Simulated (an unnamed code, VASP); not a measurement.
# Cross-check of CePd3 between VASP and the unnamed code, part 2 of 2

One calculation is typed for both programs; each brings its own data sets and cutoff. How far apart do they land? The cell is taken from a series of VASP runs on this material, whose earlier steps may have relaxed, scaled or displaced it; both programs get it as it stands.

VASP 6.6.1 and the unnamed code.

So far: The structure; VASP: relaxation of cell and atoms, PBEsol with D3(BJ).

In doubt: a part-filled 4f shell, where there is one, can sit in one of many states, so energies may not be the lowest and differences between runs may mislead; derivatives with an open 4f shell can jump between states, which bears on forces and vibrations.

## (3) the unnamed code: relaxation of cell and atoms, PBEsol with D3(BJ)

Level of this step: the unnamed code beside VASP: Kohn-Sham DFT, plane waves, PBEsol with D3(BJ) (unnamed code).

The unnamed code runs on its default PAW (the set named soft_2) files.

The same cell, functional, mesh and smearing now go to the unnamed code, which takes its cutoff from its data sets.

Contents of input.yaml:

```yaml
crystal:
  lattice:
    - [4.0325796175, 0.0, 0.0]
    - [0.0, 4.0325796175, 0.0]
    - [0.0, 0.0, 4.0325796175]
  atoms:
    - { symbol: Ce, position: [0.0, 0.0, 0.0], spin: 1.0 }
    - { symbol: Pd, position: [0.5, 0.5, 0.0] }
    - { symbol: Pd, position: [0.0, 0.5, 0.5] }
    - { symbol: Pd, position: [0.5, 0.0, 0.5] }
hamiltonian:
  xc: pbesol
  pseudopotentials: { kind: paw }
  dispersion: d3bj
magnetization:
  spin_polarized: true
kpoints:
  mp_grid: { grid: [8, 8, 8] }
scf:
  occupations: { method: methfessel_paxton, width: 0.15 }
relax:
  f_tol: 0.01
  max_steps: 60
  cell: { stress_tol: 0.05 }
output:
  forces: true
  stress: true
```

On the command line:

```
$ dft run input.yaml --threads 4 --pin off --max-ram 9216MiB --backend cpu --events-out ev --progress --plain --runs-dir out
```

Numbers of over 12 decimals in the logs are rounded to 6 here.

The program printed:

```text
band count auto-derived: 43 (N_el = 66.0; filled up to band 33; 41 by the electrons, moments and atoms)
Engine: dft, aarch64-unknown-linux-gnu
Pseudopotentials: kind: paw
Pseudopotential: Ce, paw, valence charge 12, recommended cutoff 420 eV (normal), Ce.paw
Pseudopotential: Pd, paw, valence charge 18, recommended cutoff 420 eV (normal), Pd.paw
Functional definition: PBEsol
  exchange = pbesol_x
  correlation = pbesol_c
Crystal: 4 atoms, lattice volume = 65.577 Å³
Basis set: ecut = 420 eV, 1309 PW (Γ), exchange–correlation on 54×54×54 points (8 copies of the dense FFT grid, shifted against one another)
Bands: 43, of which v1, the nominal top of the filled ones, is band 33 counted from 1 (32 counted from 0)
Symmetry: 48 space group operations
Space group: Pm-3m (ITA 221), of the structure as read, at distance tolerance 4.0e-5 Å
Magnetic group: BNS 221.92 (UNI 1594), of the structure as read, at distance tolerance 4.0e-5 Å
k-points: 35 of 512
Non-local potential: Ce, projectors of the file, l = 0: 3, l = 1: 2, l = 2: 2, l = 3: 3
Non-local potential: Pd, projectors of the file, l = 0: 2, l = 1: 2, l = 2: 2, l = 3: 1
PAW form: soft (Blöchl's): semilocal exchange-correlation on the pseudo side does not see the compensation charge
PAW frozen core: Ce, regenerated for the run's functional, and the local potential with it (the file was generated under x = pbe(κ = 0.804, μ = 0.219515), c = pbe(β = 0.066725))
PAW frozen core: Pd, regenerated for the run's functional, and the local potential with it (the file was generated under x = pbe(κ = 0.804, μ = 0.219515), c = pbe(β = 0.066725))
PAW one-centre angular grid: Ce, 590 points (default); XC on 64 Gauss nodes
PAW one-centre angular grid: Pd, 590 points (default); XC on 64 Gauss nodes
Initial density: superposition of atomic densities (chi_scale 0.1, normalization cell, long waves kept (reshape's long-wave potential 0.00 eV rms))
Starting moments: Σ|m| = 1 μB on 1 of 4 sites
Initial wavefunctions: pseudopotential atomic-orbital guess
Functional: x = pbesol(κ = 0.804, μ = 0.123457), c = pbesol(β = 0.046)
SCF iter   1: F=—  HF=-27224.440307 eV  |F-HF|=—  |Δ(HF+E_count)|=         —  Δρ=1.54e-1 (↑1.54e-1 ↓1.53e-1)  dr2=7.40e1  dr2_m=4.87e-1  M=0.042 μB ∫|m|=0.178 μB  β_m=0.30  ethr=3.10e-3  ⟨swp⟩=5.1  Hψ=10097  notcnv=0
Mixer restart at iter 1: flushing history
preconditioner: auto → Kerker (q_TF=auto, 2.731 Å⁻¹)  [metal: Δε(μ)=0.050 eV  Ē_g=7.270 eV  σ=0.150 eV  W_gap=0.19  n_scr=26 (ndim 8)  ℏωp=29.0 eV  f_vac=0.002  D(μ)=1.46/eV (n_scr^D=6)]
spin=Collinear: Kerker preconditioning applied to the charge; magnetization (m = ρ↑ − ρ↓) channel mixes plain (no charge-response kernel on spin).
SCF iter   2: F=—  HF=-27213.170753 eV  |F-HF|=—  |Δ(HF+E_count)|=    1.13e1  Δρ=6.87e-2 (↑6.87e-2 ↓6.67e-2)  dr2=1.09e1  dr2_m=2.28e-1  M=0.042 μB ∫|m|=0.149 μB  β_m=0.39  ethr=3.10e-3  ⟨swp⟩=2.9  Hψ=6870  notcnv=0  defer=83
SCF iter   3: F=—  HF=-27210.794756 eV  |F-HF|=—  |Δ(HF+E_count)|=         —  Δρ=2.62e-2 (↑2.40e-2 ↓2.62e-2)  dr2=7.92e-1  dr2_m=3.26e-2  M=0.109 μB ∫|m|=0.169 μB  β_m=0.39  ethr=3.10e-3  ⟨swp⟩=3.6  Hψ=6400  notcnv=0  defer=7
Mixer restart at iter 3: flushing history
SCF iter   4: F=—  HF=-27210.677638 eV  |F-HF|=—  |Δ(HF+E_count)|=   1.17e-1  Δρ=1.67e-2 (↑1.45e-2 ↓1.67e-2)  dr2=3.13e-1  dr2_m=1.11e-2  M=0.116 μB ∫|m|=0.170 μB  β_m=0.69  ethr=1.20e-3  ⟨swp⟩=2.2  Hψ=3644  notcnv=0  defer=7
SCF iter   5: F=—  HF=-27210.632387 eV  |F-HF|=—  |Δ(HF+E_count)|=   4.53e-2  Δρ=2.82e-3 (↑2.64e-3 ↓2.82e-3)  dr2=2.95e-2  dr2_m=2.67e-5  M=0.119 μB ∫|m|=0.158 μB  β_m=0.85  ethr=4.74e-4  ⟨swp⟩=2.3  Hψ=5260  notcnv=0  defer=7
SCF iter   6: F=—  HF=-27210.639113 eV  |F-HF|=—  |Δ(HF+E_count)|=   6.73e-3  Δρ=1.85e-3 (↑1.85e-3 ↓1.60e-3)  dr2=8.04e-3  dr2_m=1.46e-5  M=0.123 μB ∫|m|=0.159 μB  β_m=0.92  ethr=4.47e-5  ⟨swp⟩=2.1  Hψ=5636  notcnv=0  defer=5
SCF iter   7: F=—  HF=-27210.640280 eV  |F-HF|=—  |Δ(HF+E_count)|=   1.17e-3  Δρ=6.42e-4 (↑6.42e-4 ↓5.36e-4)  dr2=2.03e-3  dr2_m=7.51e-6  M=0.124 μB ∫|m|=0.159 μB  β_m=0.93  ethr=1.22e-5  ⟨swp⟩=2.0  Hψ=5373  notcnv=0  defer=5
SCF iter   8: F=—  HF=-27210.639822 eV  |F-HF|=—  |Δ(HF+E_count)|=   4.58e-4  Δρ=3.33e-4 (↑1.44e-4 ↓3.33e-4)  dr2=9.75e-5  dr2_m=1.06e-5  M=0.128 μB ∫|m|=0.164 μB  β_m=0.97  ethr=3.08e-6  ⟨swp⟩=2.0  Hψ=5028  notcnv=0  defer=5
SCF iter   9: F=—  HF=-27210.640591 eV  |F-HF|=—  |Δ(HF+E_count)|=   7.69e-4  Δρ=1.14e-4 (↑7.18e-5 ↓1.14e-4)  dr2=1.13e-5  dr2_m=3.13e-6  M=0.130 μB ∫|m|=0.166 μB  β_m=0.98  ethr=1.48e-7  ⟨swp⟩=2.1  Hψ=5279  notcnv=0  defer=4
SCF iter  10: F=—  HF=-27210.611132 eV  |F-HF|=—  |Δ(HF+E_count)|=         —  Δρ=3.14e-3 (↑1.59e-3 ↓3.14e-3)  dr2=1.75e-3  dr2_m=3.29e-3  M=0.182 μB ∫|m|=0.219 μB  β_m=0.98  ethr=1.71e-8  ⟨swp⟩=2.0  Hψ=4673  notcnv=0  defer=4
Mixer restart at iter 10: flushing history
iteration 10: the input's own smearing fills from here on; a Gaussian of 0.15 eV has filled iterations ahead of it
SCF iter  11: F=—  HF=-27210.614203 eV  |F-HF|=—  |Δ(HF+E_count)|=   3.07e-3  S|Δr|=    0.00e0  Δρ=4.77e-3 (↑4.77e-3 ↓6.11e-4)  dr2=2.26e-2  dr2_m=2.85e-3  M=0.220 μB ∫|m|=0.275 μB  β_m=0.82  ethr=1.71e-8  ⟨swp⟩=3.6  Hψ=7877  notcnv=0  defer=4  recentre
SCF iter  12: F=—  HF=-27210.612830 eV  |F-HF|=—  |Δ(HF+E_count)|=   1.37e-3  S|Δr|=    0.00e0  Δρ=2.62e-3 (↑5.19e-4 ↓2.62e-3)  dr2=7.36e-3  dr2_m=8.63e-4  M=0.206 μB ∫|m|=0.258 μB  β_m=0.66  ethr=1.71e-8  ⟨swp⟩=3.7  Hψ=8001  notcnv=0  defer=4
SCF iter  13: F=—  HF=-27210.612514 eV  |F-HF|=—  |Δ(HF+E_count)|=   3.16e-4  S|Δr|=    0.00e0  Δρ=5.45e-4 (↑5.45e-4 ↓3.60e-4)  dr2=3.94e-4  dr2_m=3.06e-5  M=0.213 μB ∫|m|=0.283 μB  β_m=0.75  ethr=1.71e-8  ⟨swp⟩=3.0  Hψ=7512  notcnv=0  defer=4
SCF iter  14: F=—  HF=-27210.612440 eV  |F-HF|=—  |Δ(HF+E_count)|=   7.45e-5  S|Δr|=    0.00e0  Δρ=1.73e-4 (↑1.73e-4 ↓1.46e-4)  dr2=1.82e-5  dr2_m=1.23e-5  M=0.215 μB ∫|m|=0.285 μB  β_m=0.77  ethr=1.71e-8  ⟨swp⟩=3.0  Hψ=6559  notcnv=0  defer=3
SCF iter  15: F=—  HF=-27210.612446 eV  |F-HF|=—  |Δ(HF+E_count)|=   5.91e-6  S|Δr|=    0.00e0  Δρ=8.69e-5 (↑7.80e-5 ↓8.69e-5)  dr2=7.65e-8  dr2_m=4.08e-6  M=0.215 μB ∫|m|=0.284 μB  β_m=0.88  ethr=1.71e-8  ⟨swp⟩=2.0  Hψ=4440  notcnv=0  defer=3
SCF iter  16: F=—  HF=-27210.612447 eV  |F-HF|=—  |Δ(HF+E_count)|=   1.27e-6  S|Δr|=    0.00e0  Δρ=2.70e-5 (↑2.70e-5 ↓2.49e-5)  dr2=3.75e-9  dr2_m=4.03e-7  M=0.216 μB ∫|m|=0.287 μB  β_m=0.88  ethr=1.16e-10  ⟨swp⟩=4.9  Hψ=10443  notcnv=0
SCF iter  17: F=—  HF=-27210.612447 eV  |F-HF|=—  |Δ(HF+E_count)|=   9.84e-8  S|Δr|=    0.00e0  Δρ=1.50e-5 (↑1.50e-5 ↓1.43e-5)  dr2=4.39e-10  dr2_m=1.29e-7  M=0.216 μB ∫|m|=0.287 μB  β_m=0.94  ethr=5.68e-12  ⟨swp⟩=3.5  Hψ=7153  notcnv=0
iter 18 did not close the SCF: its close was put off for a magnetic moment that had not settled (scf_convergence_deferred on its scf_iter line)
SCF iter  18: F=-27210.612447 eV  HF=-27210.612447 eV  |F-HF|=1.84e-9  |Δ(HF+E_count)|=   3.09e-8  S|Δr|=    0.00e0  Δρ=3.65e-6 (↑3.65e-6 ↓3.56e-6)  dr2=2.22e-11  dr2_m=7.79e-9  M=0.216 μB ∫|m|=0.287 μB  β_m=0.97  ethr=1.00e-12  ⟨swp⟩=3.1  Hψ=6318  notcnv=0
SCF iter  19: F=-27210.612447 eV  HF=-27210.612447 eV  |F-HF|=8.00e-11  |Δ(HF+E_count)|=   2.39e-9  S|Δr|=    0.00e0  Δρ=4.24e-7 (↑1.57e-7 ↓4.24e-7)  dr2=9.35e-11  dr2_m=4.75e-11  M=0.216 μB ∫|m|=0.287 μB  ethr=1.00e-12  ⟨swp⟩=1.0  Hψ=8309  notcnv=0
SCF 1 converged in 19 iterations: F = -27210.612447 eV  dr2 = 9.35e-11
  greatest PAW one-centre occupation: 0.999 electrons in one spin orbital (limit 2), on the Pd atom at site 2 (counted from 0), in its partial waves of l = 0
relax step   1: F+E_penalty+E_count = -27210.61244702 eV  Δ(F+E_penalty+E_count) = +0.000e0 eV  max|allowed force component| = 3.834e-28 eV/Å  Δτ_max = 0.0000 Å  P = +0.334 GPa  Ω = 65.577 Å³  (19 SCF iters, dr2 threshold 1.00e-7 eV, accepted)
[...]
relax step   2: F+E_penalty+E_count = -27210.61208800 eV  Δ(F+E_penalty+E_count) = +3.590e-4 eV  max|allowed force component| = 1.732e-29 eV/Å  Δτ_max = 0.0000 Å  P = -0.570 GPa  Ω = 65.923 Å³  energy of the carried Pulay correction = -9.852e-5 eV  (7 SCF iters, dr2 threshold 2.79e-7 eV, rejected (line search))
[...]
relax step   3: F+E_penalty+E_count = -27210.61254276 eV  Δ(F+E_penalty+E_count) = -9.574e-5 eV  max|allowed force component| = 2.417e-28 eV/Å  Δτ_max = 0.0000 Å  P = -0.002 GPa  Ω = 65.704 Å³  energy of the carried Pulay correction = -3.636e-5 eV  (10 SCF iters, accepted)
[...]
relax step   4: F+E_penalty+E_count = -27210.61257460 eV  Δ(F+E_penalty+E_count) = -3.184e-5 eV  max|allowed force component| = 6.495e-29 eV/Å  Δτ_max = 0.0000 Å  P = -0.003 GPa  Ω = 65.704 Å³  stress off target by 2.87e-3 GPa  SCF on the basis re-selected at this cell (its energy is not comparable with the rows above)  (5 SCF iters)
basis re-selected at this cell: Δ(F+E_penalty+E_count) = -3.184e-5 eV, ΔP = -0.001 GPa vs the last step (what re-selecting the basis moved, of the pressure what is left beyond the Pulay correction that the steps carried, after the strain that the cell walked since its last selection, with what the two solves' SCF thresholds leave and, on support functions, any second-order correction that the steps lacked; it is no m [...]
SCF converged after 5 iterations
Stability not checked: this state was not tested for a lower state beside it, because cold or Methfessel-Paxton smearing, or corrected tetrahedra, fill the levels in a way that the test cannot read (fill_not_monotonic; see scf.lower_state_search)
Magnetization: 0.2170 μB (33.1085 up, 32.8915 down)
Absolute magnetization: 0.2885 μB (∫|ρ↑−ρ↓|, with the PAW one-centre terms)
Spin contamination: 0.0023 ħ² per cell (⟨S²⟩ above its minimum at these occupations)
Per-site moments (μB) at R_I (Å): [(0.238369, 1.176992), (-0.010815, 1.176992), (-0.010815, 1.176992), (-0.010815, 1.176992)]
Free energy (F): -27210.612575 eV
Harris-Foulkes:  -27210.612575 eV  (|F-HF|=7.28e-12)
Internal energy: -27210.641070 eV  (E = F + TS)
E sigma→0 (E₀):  -27210.619698 eV
Entropy (-TS):   0.028495 eV (7.124 meV/atom)
Fermi energy:    20.676706 eV
--- Per-component energies (eV) ---
  E_band       = -355.152739
  E_kinetic    = 1929.205837
  E_local      = -6063.675569  (includes V_loc(G=0)·N_el)
  E_nonlocal   = 609.072665
  E_hartree    = 2508.250519
  E_xc         = -732.520418
  E_vxc        = -890.815933  (∫ρ·V_xc dr)
  E_paw        = -16442.155545  (= ΣΔE_a)
  E_vpaw       = -955.441415  (= ΣTr[D̂ρ^β])
  E_aug_tail   = 0.000515  (compensation charges beyond the density's cutoff)
  E_ewald      = -9017.261216
  E_disp       = -2.691724  (pairwise vdW)
  E_core_change = 1.133868  (= ΣΔE_core)
  E_smearing   = 0.028495  (= −TS)
  E_closure    = 0.000000  (closes the sum)
  Σ components = -27210.612575   (vs F -27210.612575, Δ=0.00e0)
--- Forces (eV/Å), atoms counted from 1 ---
  atom   1  Ce    -0.00000000    -0.00000000    -0.00000000
  atom   2  Pd    -0.00000000     0.00000000     0.00000000
  atom   3  Pd    -0.00000000    -0.00000000     0.00000000
  atom   4  Pd     0.00000000    -0.00000000     0.00000000
  max |Σ_I F_I| component: 7.68e-29 eV/Å
--- Stress (GPa, compression-positive) ---
       -0.002868      -0.000000      -0.000000
       -0.000000      -0.002868       0.000000
       -0.000000       0.000000      -0.002868
  P = ⅓ Tr σ = -0.0029 GPa (-0.029 kbar)
--- Relaxed structure (3 steps of the walk, 2 accepted, 1 SCFs on fresh bases) ---
  F+E_penalty+E_count = -27210.61257460 eV   max|allowed force component| = 6.495e-29 eV/Å   (the final SCF, on the basis selected at the relaxed cell)
  cell:  # Å, volume = 65.7043 Å³
    - [4.035196, 0, 0]
    - [0, 4.035196, 0]
    - [0.0, 0, 4.035196]
  atoms:
    - { symbol: Ce, position: [0, 0, 0] }
    - { symbol: Pd, position: [0.500000, 0.500000, 0] }
    - { symbol: Pd, position: [0, 0.500000, 0.500000] }
    - { symbol: Pd, position: [0.500000, 0, 0.500000] }
```

Elapsed: 18 s, on 4 threads of Arm Neoverse V1, shared host; peak memory 0.49 GiB; 65 s of CPU time.

## (4) Side by side

Known differences besides the potentials themselves: both relaxations stop at a tolerance, which leaves soft axes loose, and VASP keeps its plane-wave basis; the data sets hold 66 valence electrons in the unnamed code (default PAW (the set named soft_2) files) and 42 in VASP; the cutoff is 420 eV in the unnamed code and 450 eV in VASP; the unnamed code makes its cores anew for this functional, VASP keeps those of its PBE data sets; VASP leaves aspherical gradient terms in its spheres out (LASPH is not set), the unnamed code keeps them; the unnamed code adds a Pulay correction to the stress that steers its cell, VASP none; site moments are counted in spheres of each program's own size. Total energies have different zeros and are not compared.

The two programs side by side:

| quantity | unnamed code | VASP | difference |
| --- | --- | --- | --- |
| volume (Å³) | 65.70 | 65.65 | +0.09 % |
| edge a after relaxation, in the typed setting (Å) | 4.035 | 4.034 | +0.03 % |
| total moment (μB) | 0.22 | 0.22 | 0.00 |
| moment on Ce1 (μB) | 0.24 | 0.24 | -0.01 |

The walks stopped with 0.00 GPa left in the unnamed code and -0.03 GPa in VASP; each walk ends within a tolerance, so the volume difference is uncertain by about these residues over the bulk modulus, most in soft cells.

## (5) VASP: relaxation of cell and atoms, PBE with D3(BJ)

The relaxed volume is the usual yardstick between codes: its relative difference is about their pressure difference at one cell divided by the bulk modulus. The cell compared in this pair holds 68.96 Å³, against 65.58 Å³ for the pair before.

Contents of INCAR:

```
SYSTEM = CePd3
PREC = Accurate
ENCUT = 450
EDIFF = 1E-06
NELM = 150
ISMEAR = 1
SIGMA = 0.15
LREAL = .FALSE.
ALGO = Normal
GGA = PE
IVDW = 12
NBANDS = 29
ISPIN = 2
MAGMOM = 1 0 0 0
LMAXMIX = 6
AMIX = 0.2
BMIX = 1E-04
AMIX_MAG = 0.8
BMIX_MAG = 1E-04
LORBIT = 11
LWAVE = .FALSE.
LCHARG = .FALSE.
KPAR = 4
IBRION = 2
NSW = 50
ISIF = 3
EDIFFG = -0.004
```

Contents of POSCAR:

```
CePd3
1.0
    4.1007248594      0.0000000000      0.0000000000
    0.0000000000      4.1007248594      0.0000000000
    0.0000000000      0.0000000000      4.1007248594
Ce Pd
1 3
Direct
    0.0000000000      0.0000000000      0.0000000000
    0.5000000000      0.5000000000      0.0000000000
    0.0000000000      0.5000000000      0.5000000000
    0.5000000000      0.0000000000      0.5000000000
```

Contents of KPOINTS:

```
Automatic mesh
0
Gamma
8 8 8
0 0 0
```

PAW data sets: Ce and Pd (PBE family, release 64).

On the command line:

```
$ mpirun -np 4 vasp_std
```

The program printed:

```text
[banner, memory and clock lines left out]
running    4 mpi-ranks, on    1 nodes
[...]
LDA part: xc-table for (Slater+PW92), standard interpolation
 POSCAR, INCAR and KPOINTS ok, starting setup
[...]
entering main loop
       N       E                     dE             d eps       ncg     rms          rms(c)
DAV:   1     0.314860080631E+03    0.31486E+03   -0.17437E+04  4060   0.160E+03
DAV:   2     0.148900675029E+02   -0.29997E+03   -0.27588E+03  4740   0.323E+02
DAV:   3    -0.244006793395E+02   -0.39291E+02   -0.35360E+02  5094   0.108E+02
DAV:   4    -0.262978048001E+02   -0.18971E+01   -0.18228E+01  6262   0.235E+01
[...]
DAV:  15    -0.247655245257E+02   -0.11321E-04   -0.35359E-05  5919   0.534E-02    0.122E-02
DAV:  16    -0.247655271149E+02   -0.25892E-05   -0.33802E-06  4561   0.109E-02    0.838E-03
DAV:  17    -0.247655274443E+02   -0.32932E-06   -0.53677E-07  2745   0.493E-03
   1 F= -.27316984E+02 E0= -.27326787E+02  d E =-.273170E+02  mag=     0.2476
[...]
reached required accuracy - stopping structural energy minimisation
```

Parts of OUTCAR (step 5):

```text
 Edisp (eV)   -2.55146

  Total      -0.00658    -0.00658    -0.00658     0.00000     0.00000     0.00000
  in kB      -0.15295    -0.15295    -0.15295     0.00000     0.00000     0.00000
  external pressure =       -0.15 kB  Pullay stress =        0.00 kB

 POSITION                                       TOTAL-FORCE (eV/Angst)
 -----------------------------------------------------------------------------------
      0.00000      0.00000      0.00000         0.000000      0.000000      0.000000
      2.05036      2.05036      0.00000         0.000000      0.000000      0.000000
      0.00000      2.05036      2.05036         0.000000      0.000000      0.000000
      2.05036      0.00000      2.05036         0.000000      0.000000      0.000000
 -----------------------------------------------------------------------------------
    total drift:                                0.000000      0.000000      0.000000

  FREE ENERGIE OF THE ION-ELECTRON SYSTEM (eV)
  ---------------------------------------------------
  free  energy   TOTEN  =       -27.3169837472 eV

  energy  without entropy=      -27.3463942504  energy(sigma->0) =      -27.32678725

 magnetization (x)
# of ion       s       p       d       f       tot
--------------------------------------------------
    1       -0.000  -0.001   0.004   0.279   0.282
    2       -0.001  -0.000  -0.013   0.000  -0.014
    3       -0.001  -0.000  -0.013   0.000  -0.014
    4       -0.001  -0.000  -0.013   0.000  -0.014
--------------------------------------------------
tot         -0.004  -0.001  -0.035   0.279   0.238

[... 2 parts as in an earlier step ...]

[... 2 further parts left out ...]
[key lines of the parts left out:]
E-fermi :  10.4883
```

## (6) the unnamed code: relaxation of cell and atoms, PBE with D3(BJ)

The same cell, functional, mesh and smearing now go to the unnamed code, which takes its cutoff from its data sets.

The cell is taken from a series of VASP runs on this material, whose earlier steps may have relaxed, scaled or displaced it; both programs get it as it stands.

input.yaml: that of step 3 with these lines changed.

```diff
@@ -2,5 +2,5 @@
   lattice:
-    - [4.0325796175, 0.0, 0.0]
-    - [0.0, 4.0325796175, 0.0]
-    - [0.0, 0.0, 4.0325796175]
+    - [4.1007248594, 0.0, 0.0]
+    - [0.0, 4.1007248594, 0.0]
+    - [0.0, 0.0, 4.1007248594]
   atoms:
@@ -11,3 +11,3 @@
 hamiltonian:
-  xc: pbesol
+  xc: pbe
   pseudopotentials: { kind: paw }
```

On the command line:

```
$ dft run input.yaml --threads 4 --pin off --max-ram 9216MiB --backend cpu --events-out ev --progress --plain --runs-dir out
```

The program printed:

```text
[...]
Crystal: 4 atoms, lattice volume = 68.958 Å³
Basis set: ecut = 420 eV, 1357 PW (Γ), exchange–correlation on 60×60×60 points (8 copies of the dense FFT grid, shifted against one another)
Bands: 43, of which v1, the nominal top of the filled ones, is band 33 counted from 1 (32 counted from 0)
Symmetry: 48 space group operations
[...]
P = ⅓ Tr σ = -0.0015 GPa (-0.015 kbar)
--- Relaxed structure (3 steps of the walk, 2 accepted, 1 SCFs on fresh bases) ---
[...]
cell:  # Å, volume = 69.0632 Å³
    - [4.102817, 0.0, 0.0]
    - [0, 4.102817, 0]
    - [0.0, 0, 4.102817]
  atoms:
    - { symbol: Ce, position: [0, 0, 0] }
    - { symbol: Pd, position: [0.5, 0.5, 0] }
    - { symbol: Pd, position: [0, 0.5, 0.5] }
    - { symbol: Pd, position: [0.5, 0, 0.5] }
[key lines of the parts left out:]
SCF converged after 4 iterations
Magnetization: 0.2401 μB (33.1200 up, 32.8800 down)
Free energy (F): -27499.881739 eV
Fermi energy:    19.566201 eV
```

Elapsed: 20 s, on 4 threads; peak memory 0.48 GiB.

## (7) Differences

Compared:

| quantity | unnamed code | VASP | difference |
| --- | --- | --- | --- |
| volume (Å³) | 69.06 | 68.96 | +0.15 % |
| edge a after relaxation, in the typed setting (Å) | 4.103 | 4.101 | +0.05 % |
| total moment (μB) | 0.24 | 0.25 | -0.01 |
| moment on Ce1 (μB) | 0.27 | 0.28 | -0.01 |

The walks stopped with 0.00 GPa left in the unnamed code and -0.02 GPa in VASP; each walk ends within a tolerance, so the volume difference is uncertain by about these residues over the bulk modulus, most in soft cells.

## (8) Summary of results

| Quantity | Value |
| --- | --- |
| difference in volume (relaxation of cell and atoms, PBEsol with D3(BJ)) | 0.086 % |
| difference in volume (relaxation of cell and atoms, PBE with D3(BJ)) | 0.15 % |

**Reading.** The difference in volume is 0.15 % (relaxation of cell and atoms, PBE with D3(BJ)), within the 1.2 % picked in this series as the mark of a large difference, as far as the stopping tolerances let one tell. Such differences can come from data sets, numerical settings and the points named under the comparisons, not from the functional's error against experiment.

[Lines on the potential files, build, host, timing and source positions are cut from VASP's logs without a mark.]

[Logs are printed without paths, hosts, clocks, repeated set-up lines and the standing remarks that a program may print on its own settings, such as how far it seeks lower states.]

[Hosts, paths, dates, database ids (printed as entryN), source tags and the programs' standing remarks are cut or masked in the printed files.]
